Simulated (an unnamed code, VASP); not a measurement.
# Cross-check of ZrS3 between VASP and the unnamed code, part 2 of 2

One calculation is typed for both programs; each brings its own data sets. How far apart do they land? The cell is taken from a series of runs on this material, whose earlier steps may have relaxed, scaled, displaced or heated it; both programs get it as it stands.

VASP 6.6.1 and the unnamed code.

So far: The starting structure; VASP: single point, PBE0.

## (3) the unnamed code: single point, PBE0

Level of this step: the unnamed code beside VASP: Kohn-Sham DFT, plane waves, PBE0 (unnamed code).

The unnamed code runs on its PAW soft_1 files.

The same cell, functional and mesh now go to the unnamed code, which takes its cutoff from its data sets.

Input file input.yaml:

```yaml
crystal:
  lattice:
    - [5.1089150974, 0.0, 0.0]
    - [0.0, 3.6117255699, 0.0]
    - [0.0, 0.0, 35.0]
  atoms:
    - { symbol: S, position: [0.8797050405, 0.75, 0.4157872515] }
    - { symbol: S, position: [0.4714491674, 0.75, 0.4158064238] }
    - { symbol: Zr, position: [0.6756376397, 0.25, 0.4605983688] }
    - { symbol: S, position: [0.175629567, 0.25, 0.4859499107] }
    - { symbol: S, position: [0.675641243, 0.75, 0.5140500893] }
    - { symbol: Zr, position: [0.1756331703, 0.75, 0.5394016312] }
    - { symbol: S, position: [0.3798216426, 0.25, 0.5841935762] }
    - { symbol: S, position: [0.9715657695, 0.25, 0.5842127485] }
  periodic: [true, true, false]
kpoints:
  mp_grid: { grid: [2, 4, 1] }
  band_path:
    path:
      - [0.0, 0.0, 0.0]
      - [0.5, 0.0, 0.0]
      - [0.5, 0.5, 0.0]
      - [0.0, 0.5, 0.0]
      - [0.2, 0.0, 0.0]
      - [0.1, 0.0, 0.0]
    npoints: 1
hamiltonian:
  xc: pbe0
  pseudopotentials: { kind: paw, paw: { folder: soft_1 } }
scf:
  occupations: { method: fixed }
  n_extra_bands: 6
output:
  eigenvalues: true
  write_density: true
  write_potential: true
  elf: true
  volumetric_format: npy
```

Run with:

```bash
> dft run input.yaml --threads 4 --pin off --max-ram 17510MiB --backend cpu --events-out ev --progress --plain --runs-dir out
```

Numbers of over 12 decimals in the logs are rounded to 6 here.

The log of the run:

```text
scf.n_extra_bands = 6 over 30 filled bands (N_el = 60.0): the run solves 36 bands
Engine: dft, aarch64-unknown-linux-gnu
Pseudopotentials: kind: paw
Pseudopotential: S, paw, valence charge 6, recommended cutoff 420 eV (normal), soft_1/S.paw
Pseudopotential: Zr, paw, valence charge 12, recommended cutoff 420 eV (normal), soft_1/Zr.paw
Functional definition: PBE0
  parameter a = 0.25
  parameter kappa = 0.804
  parameter beta = 0.066725
  exchange = (1 - a)*pbe_x(kappa = kappa, mu = beta*pi^2/3) + a*exact_x
  correlation = pbe_c(beta = beta)
davidson cushion auto → on  (no smearing: the cushion is to keep the highest requested band from converging to the state above it; pin scf.eigensolver.cushion to override)
Crystal: 8 atoms, lattice volume = 645.820 Å³
Basis set: ecut = 420 eV, 12585 PW (Γ)
Bands: 36, of which v1, the nominal top of the filled ones, is band 30 counted from 1 (29 counted from 0)
Symmetry: 4 space group operations
Space group: P21/m (ITA 11), of the structure as read, at distance tolerance 8.6e-5 Å
k-points: 6 of 8
Non-local potential: S, projectors of the file, l = 0: 2, l = 1: 2, l = 2: 1
Non-local potential: Zr, projectors of the file, l = 0: 3, l = 1: 2, l = 2: 2, l = 3: 1
PAW form: soft (Blöchl's): semilocal exchange-correlation on the pseudo side does not see the compensation charge
PAW frozen core: S, regenerated for the run's functional, and the local potential with it (the file was generated under x = pbe(κ = 0.804, μ = 0.219515), c = pbe(β = 0.066725))
PAW frozen core: Zr, regenerated for the run's functional, and the local potential with it (the file was generated under x = pbe(κ = 0.804, μ = 0.219515), c = pbe(β = 0.066725))
PAW one-centre angular grid: S, 110 points (default); XC on 64 Gauss nodes
PAW one-centre angular grid: Zr, 590 points (default); XC on 64 Gauss nodes
Initial density: superposition of atomic densities (neutral atoms: chi_scale 0, normalization atom)
Initial wavefunctions: pseudopotential atomic-orbital guess
Functional: x = pbe(κ = 0.804, μ = 0.219515), c = pbe(β = 0.066725), warm-up for x = 0.75 pbe(κ = 0.804, μ = 0.219515) + 0.25 exact, c = pbe(β = 0.066725)
iter 1 solved again at ethr=8.10e-3 eV; its pass at ethr=1.00e-1 eV (dr2=4.86e0 eV) is discarded
SCF iter   1: F=—  HF=-13790.983675 eV  |F-HF|=—  |Δ(HF+E_count)|=         —  Δρ=2.28e-2  dr2=4.95e0  ethr=8.10e-3  ⟨swp⟩=3.8  Hψ=1222  notcnv=0
preconditioner: auto → none  [insulator: Δε(μ)=1.430 eV  Ē_g=8.528 eV  n_scr=64 (ndim 8)  ℏωp=9.7 eV  f_vac=0.718]
SCF iter   2: F=—  HF=-13790.064893 eV  |F-HF|=—  |Δ(HF+E_count)|=   9.19e-1  Δρ=1.18e-2  dr2=2.44e0  ethr=8.10e-3  ⟨swp⟩=3.8  Hψ=635  notcnv=0
SCF iter   3: F=—  HF=-13789.871292 eV  |F-HF|=—  |Δ(HF+E_count)|=   1.94e-1  Δρ=7.87e-3  dr2=1.60e0  ethr=4.06e-3  ⟨swp⟩=4.2  Hψ=594  notcnv=0
iter 4 solved again at ethr=2.64e-4 eV; its pass at ethr=2.67e-3 eV (dr2=1.58e-1 eV) is discarded
SCF iter   4: F=—  HF=-13789.670988 eV  |F-HF|=—  |Δ(HF+E_count)|=   2.00e-1  Δρ=4.44e-3  dr2=1.57e-1  ethr=2.64e-4  ⟨swp⟩=3.0  Hψ=1007  notcnv=0
SCF iter   5: F=—  HF=-13789.644895 eV  |F-HF|=—  |Δ(HF+E_count)|=   2.61e-2  Δρ=1.83e-3  dr2=1.71e-2  ethr=2.61e-4  ⟨swp⟩=3.2  Hψ=529  notcnv=0
SCF iter   6: F=—  HF=-13789.645044 eV  |F-HF|=—  |Δ(HF+E_count)|=   1.49e-4  Δρ=4.46e-4  dr2=8.25e-4  ethr=2.85e-5  ⟨swp⟩=3.8  Hψ=554  notcnv=0
SCF iter   7: F=-13789.645366 eV  HF=-13789.645412 eV  |F-HF|=4.65e-5  |Δ(HF+E_count)|=   3.68e-4  Δρ=1.06e-4  dr2=8.39e-5  ethr=1.37e-6  ⟨swp⟩=4.3  Hψ=705  notcnv=0
SCF 1 stopped early in 7 iterations: F = -13789.645366 eV  dr2 = 8.39e-5
  greatest PAW one-centre occupation: 0.996 electrons in one spin orbital (limit 2), on the Zr atom at site 5 (counted from 0), in its partial waves of l = 0
Initial density: handed on by an earlier stage of this run
Initial wavefunctions: those handed on with the density
Functional: x = 0.75 pbe(κ = 0.804, μ = 0.219515) + 0.25 exact, c = pbe(β = 0.066725)
Frozen-core exchange: fock
SCF iter   1: F=—  HF=-13798.656210 eV  |F-HF|=—  |Δ(HF+E_count)|=         —  Δρ=3.78e-3  dr2=2.36e-1  ethr=1.40e-6  ⟨swp⟩=9.3  Hψ=1266  notcnv=0
preconditioner: auto → none  [insulator: Δε(μ)=2.893 eV  Ē_g=10.571 eV  n_scr=64 (ndim 8)  ℏωp=9.7 eV  f_vac=0.724]
[...]
SCF iter   4: F=—  HF=-13798.624037 eV  |F-HF|=—  |Δ(HF+E_count)|=   2.24e-3  Δρ=1.90e-4  dr2=4.47e-4  ethr=1.40e-6  ⟨swp⟩=4.5  Hψ=733  notcnv=0
SCF iter   5: F=—  HF=-13798.626184 eV  |F-HF|=—  |Δ(HF+E_count)|=   2.15e-3  Δρ=1.86e-4  dr2=4.75e-4  ethr=2.52e-7  ⟨swp⟩=5.0  Hψ=768  notcnv=0
SCF iter   6: F=-13798.626042 eV  HF=-13798.626049 eV  |F-HF|=6.76e-6  |Δ(HF+E_count)|=   1.35e-4  Δρ=2.55e-5  dr2=2.15e-5  ethr=2.52e-7  ⟨swp⟩=4.2  Hψ=649  notcnv=0
SCF 2 stopped early in 6 iterations: F = -13798.626042 eV  dr2 = 2.15e-5
  greatest PAW one-centre occupation: 0.998 electrons in one spin orbital (limit 2), on the Zr atom at site 5 (counted from 0), in its partial waves of l = 0
hybrid outer 1: dexx = +4.802e-2 eV, tail = 7.92e-5 eV
Frozen-core exchange: fock
SCF iter   1: F=—  HF=-13798.626018 eV  |F-HF|=—  |Δ(HF+E_count)|=         —  Δρ=3.36e-5  dr2=1.25e-5  ethr=6.60e-7  ⟨swp⟩=4.0  Hψ=527  notcnv=0
preconditioner: auto → none  [insulator: Δε(μ)=2.781 eV  Ē_g=10.417 eV  n_scr=64 (ndim 8)  ℏωp=9.7 eV  f_vac=0.724]
iter 2 solved again at ethr=5.60e-10 eV; its pass at ethr=1.87e-8 eV (dr2=3.36e-7 eV) is discarded
SCF iter   2: F=—  HF=-13798.626014 eV  |F-HF|=—  |Δ(HF+E_count)|=   3.18e-6  Δρ=8.66e-6  dr2=1.47e-6  ethr=5.60e-10  ⟨swp⟩=4.3  Hψ=1220  notcnv=0
SCF iter   3: F=—  HF=-13798.626022 eV  |F-HF|=—  |Δ(HF+E_count)|=   8.13e-6  Δρ=8.16e-6  dr2=1.18e-6  ethr=5.51e-10  ⟨swp⟩=6.7  Hψ=810  notcnv=0  defer=2
SCF iter   4: F=—  HF=-13798.626022 eV  |F-HF|=—  |Δ(HF+E_count)|=   2.85e-7  Δρ=1.82e-6  dr2=1.60e-7  ethr=5.51e-10  ⟨swp⟩=4.2  Hψ=654  notcnv=0
SCF iter   5: F=—  HF=-13798.626023 eV  |F-HF|=—  |Δ(HF+E_count)|=   6.02e-7  Δρ=2.48e-6  dr2=1.18e-7  ethr=8.92e-11  ⟨swp⟩=6.3  Hψ=747  notcnv=0  defer=8
SCF iter   6: F=-13798.626023 eV  HF=-13798.626023 eV  |F-HF|=6.21e-9  |Δ(HF+E_count)|=   2.54e-8  Δρ=5.23e-7  dr2=1.84e-8  ethr=8.92e-11  ⟨swp⟩=3.7  Hψ=576  notcnv=0
SCF 3 converged in 6 iterations: F = -13798.626023 eV  dr2 = 1.84e-8
hybrid outer 2: dexx = +1.187e-5 eV, tail = 5.30e-8 eV, Δε = 3.07e-3 eV (about 7.74e-5 eV left of the loop's levels)
the search or the solves at the SCF's close seem to have found levels that the self-consistency loop had missed (the run counts 1). By its estimate they hold under 1e-12 electrons; where the run keeps them, the occupations were computed again with them
NSCF: frozen V_eff on 6 k-points
WARN: The output density's exchange-correlation potential varies sharply where the density is thin. Do not read a vacuum level from v_tot or v_xc, or from such a field of the output density. On a cell that repeats whose density bears no net charge and no dipole along the vacuum's axis use v_es (v_loc + v_h of the components); under efield.dipole_correction with no amplitude use v_es + v_field, which holds any externa [...]
hybrid SCF converged: 2 outer / 12 inner (+7 warm-up), last move |dexx| = 1.19e-5 eV, tail = 5.30e-8 eV
Stability not checked: this state was not tested for a lower state beside it, because the functional holds exact exchange (a hybrid, or Hartree-Fock), whose exchange loop this test does not read (fock_operator; see scf.lower_state_search)
Free energy (F): -13798.626023 eV
Frozen-core exchange: fock
Harris-Foulkes:  -13798.626023 eV  (|F-HF|=6.21e-9)
Internal energy: -13798.626023 eV  (E = F + TS)
E sigma→0 (E₀):  -13798.626023 eV
Fermi energy:    -7.052207 eV
--- Per-component energies (eV) ---
  E_band       = -1223.480240
  E_kinetic    = 1265.540562
  E_local      = -113348.241044  (includes V_loc(G=0)·N_el)
  E_nonlocal   = 350.072434
  E_hartree    = 55864.149132
  E_xc         = -652.498024
  E_vxc        = -669.536579  (∫ρ·V_xc dr)
  E_exx        = -155.759082  (= α·E_x^exact, valence–valence)
  E_paw        = -9622.580274  (= ΣΔE_a)
  E_vpaw       = -238.110822  (= ΣTr[D̂ρ^β])
  E_aug_tail   = -0.000047  (compensation charges beyond the density's cutoff)
  E_ewald      = 52501.979258
  E_core_change = -1.288936  (= ΣΔE_core)
  E_smearing   = -0.000000  (= −TS)
  E_closure    = 0.000000  (closes the sum)
  Σ components = -13798.626023   (vs F -13798.626023, Δ=-3.64e-12)
--- Band table (eV; the first three rows and the last of 6) ---
  k-point 0: bands = [... 26 lower, -7.3931, -7.2974, -7.1056, -7.0522, -4.2727, -3.6632, -1.8404, -1.7528, ... 2 higher]
  k-point 1: bands = [... 26 lower, -8.1725, -8.0003, -7.6574, -7.6320, -2.9226, -2.5247, -1.6674, -1.5251, ... 2 higher]
  k-point 2: bands = [... 26 lower, -8.8245, -8.8245, -7.8466, -7.8466, -1.8666, -1.8666, -1.4515, -1.4515, ... 2 higher]
  k-point 5: bands = [... 26 lower, -8.6722, -8.6722, -8.0679, -8.0679, -3.4009, -3.4009, -2.0143, -2.0143, ... 2 higher]
  the weakly bound empty levels are not read free of the cell's end (exact_exchange)
```

The job ended after 3.3 min (4 threads of Arm Neoverse V2, shared host; peak memory 8.9 GiB).

## (4) Differences

Known differences besides the potentials themselves: exact exchange at q = 0 is treated differently, which shows on coarse meshes; VASP keeps PBE cores, the unnamed code makes them for the functional; fixed occupations in the unnamed code, narrow Gaussian smearing in VASP; the unnamed code cuts the interaction across the vacuum, VASP repeats the sheet with a dipole correction (LDIPOL); the cutoff is 420 eV in the unnamed code and 400 eV in VASP; VASP takes a coarser grid for exact exchange (PRECFOCK = Fast). Total energies have different zeros and are not compared.

The two programs side by side:

```
              quantity  unnamed  VASP  difference
gap on the k mesh (eV)   2.779  2.801      -0.022
```

A gap on the mesh is an upper bound, since the band edges may lie between its points. Where the cell holds vacuum, a pressure given here is an average over it and none of the material.

## (5) Outcome

```json
{
 "difference in gap on the k mesh (single point, PBE0)": "-0.022 eV"
}
```

In words: The difference in gap on the k mesh is -0.022 eV (single point, PBE0), within the 0.08 eV picked in this series as the mark of a large difference. Such differences can come from data sets, numerical settings and the points named under the comparisons, not from the functional's error against experiment.

[Lines on the potential files, build, host, timing and source positions are cut from VASP's logs without a mark.]

[Logs are printed without paths, hosts, clocks, repeated set-up lines and the standing remarks that a program may print on its own settings, such as how far it seeks lower states.]

[Hosts, paths, dates, database ids (printed as entryN), source tags and the programs' standing remarks are cut or masked in the printed files.]

[VASP runs that did not converge can be left out without a line of their own.]
